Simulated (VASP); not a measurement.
# Ta2O5 in VASP: single point with PBEsol

Aim: the single point of Ta2O5 with PBEsol.

Everything below comes from runs of VASP 6.6.1. Logs are shortened: lines on timing, memory, paths and dates and some standing lists are left out, and cuts for length are marked.

## (1) The cell of the first run

The typed cell holds 7 atoms: a = 3.838 Å, b = 3.870 Å, c = 6.768 Å, α = 89.75°, β = 73.65°, γ = 90.00°.

## (2) Single point, PBEsol

INCAR reads:

```
PREC     = Accurate       # precision mode
ENCUT    = 520            # plane-wave cutoff, eV
EDIFF    = 1E-6           # SCF threshold, eV
ISMEAR   = 0              # smearing method
SIGMA    = 0.03           # smearing width, eV
LREAL    = False          # projectors in reciprocal space
LASPH    = True           # aspherical terms in the spheres
NELM     = 100            # most SCF steps
ALGO     = Normal         # electronic algorithm
ISIF     = 2              # what is computed and relaxed
LWAVE    = False          # write WAVECAR
LCHARG   = True           # write CHGCAR
GGA      = PS             # functional
LELF     = True           # ELF
LVHAR    = True         
NBANDS   = 35             # bands
```

KPOINTS reads:

```
regular mesh
0
Gamma
  8 8 4
```

POSCAR reads:

```
Ta2O5
1.0
    3.7990185933     -0.0006873560      0.5472999555
   -0.0007227731      3.8699518710      0.0087701838
    0.9594166016      0.0146207712      6.7000573487
Ta O
2 5
Direct
    0.3609781259      0.0210770586      0.4219251093
    0.0676075351     -0.0210795925      0.0066451259
    0.3651924553      0.5062913898      0.4155956747
    0.2143142272      0.0000003027      0.7142854164
    0.0633389858      0.4937093361      0.0129781970
    0.5285475770     -0.0012079617      0.0846528730
   -0.0999789063      0.0012094668      0.3439176039
```

Potentials or basis: VASP PAW PBE potentials, release 64 (Ta_pv, O).

Run with:

```sh
> cat potpaw_PBE.64/Ta_pv/POTCAR potpaw_PBE.64/O/POTCAR > POTCAR
> mpirun -np 1 vasp_std > vasp.out
```

OUTCAR:

```text
PREC = Accurate
   ENCUT = 520
   EDIFF = 1E-6
   ISMEAR = 0
   LREAL = False
   LASPH = True
   NELM = 100
   ISIF = 2
   GGA = PS

 ion  position               nearest neighbor table
   1  0.361  0.021  0.422-   3 1.88   4 1.90   7 1.99   7 1.99   3 1.99   6 2.19   2 3.31   2 3.32

   2  0.068  0.979  0.007-   5 1.88   4 1.90   6 1.99   6 1.99   5 1.99   7 2.19   1 3.31   1 3.32

   3  0.365  0.506  0.416-   1 1.88   1 1.99
   4  0.214  0.000  0.714-   2 1.90   1 1.90
   5  0.063  0.494  0.013-   2 1.88   2 1.99
   6  0.529  0.999  0.085-   2 1.99   2 1.99   1 2.19
   7  0.900  0.001  0.344-   1 1.99   1 1.99   2 2.19

  LATTYP: Found a triclinic cell.
 ALAT       =     6.7764295429
 B/A-ratio  =     0.5664102539
 C/A-ratio  =     0.5710915832
 COS(alpha) =     0.0000407936
 COS(beta)  =     0.0043949288
 COS(gamma) =     0.2852915694

  Lattice vectors:

 A1 = (   2.8396019917,  -0.0153081272,  -6.1527573932)
 A2 = (   3.7990185933,  -0.0006873560,   0.5472999555)
 A3 = (   0.0007227731,  -3.8699518710,  -0.0087701838)

Analysis of symmetry for initial positions (statically):
=====================================================================
 Subroutine PRICEL returns:
 Original cell was already a primitive cell.

 Routine SETGRP: Setting up the symmetry group for a
 triclinic supercell.

 Subroutine GETGRP returns: Found  1 space group operations
 (whereof  1 operations were pure point group operations)
 out of a pool of  2 trial point group operations.

The static configuration has the point symmetry C_1 .

Analysis of symmetry for dynamics (positions and initial velocities):
=====================================================================
 Subroutine PRICEL returns:
 Original cell was already a primitive cell.

 Routine SETGRP: Setting up the symmetry group for a
 triclinic supercell.

 Subroutine GETGRP returns: Found  1 space group operations
 (whereof  1 operations were pure point group operations)
 out of a pool of  2 trial point group operations.

The dynamic configuration has the point symmetry C_1 .

 Subroutine INISYM returns: Found  1 space group operations
 (whereof  1 operations are pure point group operations),
 and found     1 'primitive' translations

----------------------------------------------------------------------------------------

                                     Primitive cell

  volume of cell :      96.4718

  direct lattice vectors                    reciprocal lattice vectors
     3.799018593 -0.000687356  0.547299955     0.268770469  0.000137417 -0.038486963
    -0.000722773  3.869951871  0.008770184     0.000130683  0.258402491 -0.000582596
     0.959416602  0.014620771  6.700057349    -0.021954918 -0.000349467  0.152397057

  length of vectors
     3.838239178  3.869961876  6.768416540     0.271512118  0.258403181  0.153970788

  position of ions in fractional coordinates (direct lattice)
     0.360978126  0.021077059  0.421925109
     0.067607535  0.978920407  0.006645126
     0.365192455  0.506291390  0.415595675
     0.214314227  0.000000303  0.714285416
     0.063338986  0.493709336  0.012978197
     0.528547577  0.998792038  0.084652873
     0.900021094  0.001209467  0.343917604

  ion indices of the primitive-cell ions
   primitive index   ion index
                 1           1
                 2           2
                 3           3
                 4           4
                 5           5
                 6           6
                 7           7

----------------------------------------------------------------------------------------

 KPOINTS: regular mesh

Automatic generation of k-mesh.
 Grid dimensions read from file:
 generate k-points for:    8    8    4

 Generating k-lattice:

  Cartesian coordinates                     Fractional coordinates (reciprocal lattice)
     0.033596309  0.000017177 -0.004810870     0.125000000  0.000000000 -0.000000000
     0.000016335  0.032300311 -0.000072824     0.000000000  0.125000000 -0.000000000
    -0.005488730 -0.000087367  0.038099264     0.000000000  0.000000000  0.250000000

  Length of vectors
     0.033939015  0.032300398  0.038492697

  Shift w.r.t. Gamma in fractional coordinates (k-lattice)
     0.000000000  0.000000000  0.000000000

 Subroutine IBZKPT returns following result:
 ===========================================

 Found    132 irreducible k-points:

 Following reciprocal coordinates:
            Coordinates               Weight
  0.000000  0.000000  0.000000      1.000000
  0.125000  0.000000 -0.000000      2.000000
  0.250000  0.000000 -0.000000      2.000000
  0.375000  0.000000 -0.000000      2.000000
  0.500000  0.000000 -0.000000      1.000000
  0.000000  0.125000 -0.000000      2.000000
[... 16 lines left out ...]
  0.125000  0.375000 -0.000000      2.000000
  0.250000  0.375000  0.000000      2.000000
 [... further k-points ...]
   k-points           NKPTS =    132   k-points in BZ     NKDIM =    132   number of bands    NBANDS=     35
   number of dos      NEDOS =    301   number of ions     NIONS =      7
   total plane-waves  NPLWV =  45000
   dimension x,y,z NGX =    30 NGY =   30 NGZ =   50
   dimension x,y,z NGXF=    60 NGYF=   60 NGZF=  100
   ions per type =               2   5
   NGX,Y,Z   is equivalent  to a cutoff of  12.99, 12.89, 12.28 a.u.
   NGXF,Y,Z  is equivalent  to a cutoff of  25.99, 25.77, 24.56 a.u.
 SYSTEM =  unknown system
   PREC   = accura    normal or accurate (medium, high low for compatibility)
   ISTART =      0    job   : 0-new  1-cont  2-samecut
   ICHARG =      2    charge: 1-file 2-atom 10-const
   ISPIN  =      1    spin polarized calculation?
   LNONCOLLINEAR =      F non collinear calculations
   LSORBIT =      F    spin-orbit coupling
   LASPH  =      T    aspherical Exc in radial PAW
   ENCUT  =  520.0 eV  38.22 Ry    6.18 a.u.   7.14  7.20 12.58*2*pi/ulx,y,z
   NELM   =    100;   NELMIN=  2; NELMDL= -5     # of ELM steps
   EDIFF  = 0.1E-05   stopping-criterion for ELM
   LREAL  =      F    real-space projection
   EDIFFG = 0.1E-04   stopping-criterion for IOM
   NSW    =      0    number of steps for IOM
   IBRION =     -1    ionic relax: 0-MD 1-quasi-New 2-CG
   NFREE  =      0    steps in history (QN), initial steepest desc. (CG)
   ISIF   =      2    stress and relaxation
   ISYM   =      2    0-nonsym 1-usesym 2-fastsym
   POTIM  = 0.5000    time-step for ionic-motion
   TEBEG  =    0.0;   TEEND  =   0.0 temperature during run
   PSTRESS=    0.0 pullay stress
   NELECT =      52.0000    total number of electrons
   NUPDOWN=      -1.0000    fix difference up-down
   EMIN   =  10.00;   EMAX   =-10.00  energy-range for DOS
   EFERMI =   0.00;   METHOD = LEGACY
   ISMEAR =     0;   SIGMA  =   0.03  broadening in eV -4-tet -1-fermi 0-gaus
   EFERMI_NEDOS =   21; number of points for ismear=-14 and -15
   IALGO  =     38    algorithm
   IMIX   =      4    mixing-type and parameters
     AMIX     =   0.40;   BMIX     =  1.00
     AMIX_MAG =   1.60;   BMIX_MAG =  1.00
  volume/ion in A,a.u.               =      13.78        93.00
  Fermi-wavevector in a.u.,A,eV,Ry     =   1.332322  2.517723 24.151450  1.775082
  Thomas-Fermi vector in A             =   2.461266
   LORBIT       =      0    0 simple, 1 ext, 2 COOP (PROOUT), +10 PAW based schemes
   GGA     = PS    functional components
   LHFCALC =     F    Hartree Fock is set to
   AEXX    =    0.0000 exact exchange contribution
   IVDW    =     0    specifies the selected vdW correction
   LEPSILON=     F    determine dielectric tensor
   LRPA    =     F    only Hartree local field effects (RPA)
 non-spin polarized calculation
 Gauss-broadening in eV      SIGMA  =   0.03
  energy-cutoff  :      520.00
  volume of cell :       96.47
 maximum number of plane-waves:      2616
 NGX is ok and might be reduce to    30
   NGX = 15   NGY = 15   NGZ = 25

 number of electron      51.9999994 magnetization

 Free energy of the ion-electron system (eV)
  ---------------------------------------------------
  ext. energy  EPLUGINS =         0.00000000
  ---------------------------------------------------
  free energy    TOTEN  =       -71.12913166 eV

  energy without entropy =      -71.12913166  energy(sigma->0) =      -71.12913166

 E-fermi :   1.0813     XC(G=0): -10.1469

 val. band max:        0.9010822834   @ k =   0.5000   0.5000   0.5000
 cond. band min:       3.0955121245   @ k =   0.0000   0.0000   0.5000
 fundamental gap:      2.1944298411
 Fermi energy:         1.0812795941

 k-point     1 :       0.0000    0.0000    0.0000
  band No.  band energies     occupation
      1     -33.6618      2.00000
      2     -33.4782      2.00000
      3     -33.4140      2.00000
      4     -33.4044      2.00000
      5     -33.2846      2.00000
      6     -33.2642      2.00000
[... 27 lines left out ...]
     34       8.2407      0.00000
     35       8.3757      0.00000

 k-point     2 :       0.1250    0.0000   -0.0000
  band No.  band energies     occupation
      1     -33.6589      2.00000
      2     -33.5020      2.00000
      3     -33.4278      2.00000
      4     -33.4036      2.00000
      5     -33.2832      2.00000
      6     -33.2643      2.00000
[... 27 lines left out ...]
     34       8.2830      0.00000
     35       8.6118      0.00000

 k-point     3 :       0.2500    0.0000   -0.0000
  band No.  band energies     occupation
      1     -33.6539      2.00000
      2     -33.5531      2.00000
      3     -33.4570      2.00000
      4     -33.4095      2.00000
      5     -33.2795      2.00000
      6     -33.2648      2.00000
[... 27 lines left out ...]
     34       8.1430      0.00000
     35       8.9268      0.00000
[... 723 lines left out ...]
 k-point    23 :       0.1250    0.3750   -0.0000
  band No.  band energies     occupation
      1     -33.6542      2.00000
      2     -33.4977      2.00000
      3     -33.4238      2.00000
      4     -33.4015      2.00000
      5     -33.3862      2.00000
      6     -33.3663      2.00000
[... 27 lines left out ...]
     34       8.5498      0.00000
     35       9.3774      0.00000

 k-point    24 :       0.2500    0.3750    0.0000
  band No.  band energies     occupation
      1     -33.6492      2.00000
      2     -33.5487      2.00000
      3     -33.4529      2.00000
      4     -33.4063      2.00000
      5     -33.3830      2.00000
      6     -33.3668      2.00000
[... 27 lines left out ...]
     34       8.5942      0.00000
     35       9.5757      0.00000

 [... further k-points ...]

------------------------ aborting loop because EDIFF is reached ----------------------------------------

  FORCE on cell =-STRESS in cart. coord.  units (eV):
  Direction    XX          YY          ZZ          XY          YZ          ZX
  --------------------------------------------------------------------------------------
  -------------------------------------------------------------------------------------
  Total        0.4191477      0.7398489      0.4927516      0.0011199     -0.0069093      0.0043357
  in kB        6.9610898     12.2872077      8.1834848      0.0185992     -0.1147486      0.0720055
  external PRESSURE =       9.1439274 kB  Pullay stress =       0.0000000 kB

 VOLUME and BASIS-vectors are now :
 -----------------------------------------------------------------------------
  energy-cutoff  :      520.00
  volume of cell :       96.47
      direct lattice vectors                 reciprocal lattice vectors
     3.799018593 -0.000687356  0.547299955     0.268770469  0.000137417 -0.038486963
    -0.000722773  3.869951871  0.008770184     0.000130683  0.258402491 -0.000582596
     0.959416602  0.014620771  6.700057349    -0.021954918 -0.000349467  0.152397057

 POSITION                                       TOTAL-FORCE (eV/Angst)
 -----------------------------------------------------------------------------------
      1.77615      0.08749      3.02467         0.008764     -0.069338     -0.057463
      0.26251      3.78843      0.09011        -0.008595      0.069576      0.057401
      1.78574      1.96515      2.98882        -0.000721      0.078979     -0.000937
      1.49948      0.01030      4.90305         0.000063      0.000044      0.000036
      0.25272      1.91078      0.12595         0.000309     -0.079212      0.000774
      2.08846      3.86615      0.86521         0.000894      0.003665      0.003968
      3.74916      0.00909      2.79686        -0.000714     -0.003714     -0.003780
 -----------------------------------------------------------------------------------
    total drift:                               -0.000306     -0.000229      0.000349

  FREE ENERGIE OF THE ION-ELECTRON SYSTEM (eV)
  ---------------------------------------------------
  free  energy   TOTEN  =       -71.1291316621 eV

  energy  without entropy=      -71.1291316621  energy(sigma->0) =      -71.12913166
```

Wall time 4.4 min (1 thread of AMD EPYC 9R45 (Zen 5), shared host); peak memory 0.42 GiB.

Results:

```yaml
Free_energy: -71.1291 eV
Pressure: 0.9 GPa
Largest_force: 0.091 eV/Å
Band_gap_on_the_k_mesh: 2.19 eV (least direct gap 2.89 eV)
```

Forces in eV/Å, atoms in the order of the input:
```
Ta   0.009 -0.069 -0.057
Ta  -0.009  0.070  0.057
O   -0.001  0.079 -0.001
O    0.000  0.000  0.000
O    0.000 -0.079  0.001
O    0.001  0.004  0.004
O   -0.001 -0.004 -0.004
```

Caveat: the PAW data sets were made with another functional, which shifts forces and pressure a little; spin-orbit coupling is left out, which moves the levels of the heavy elements.
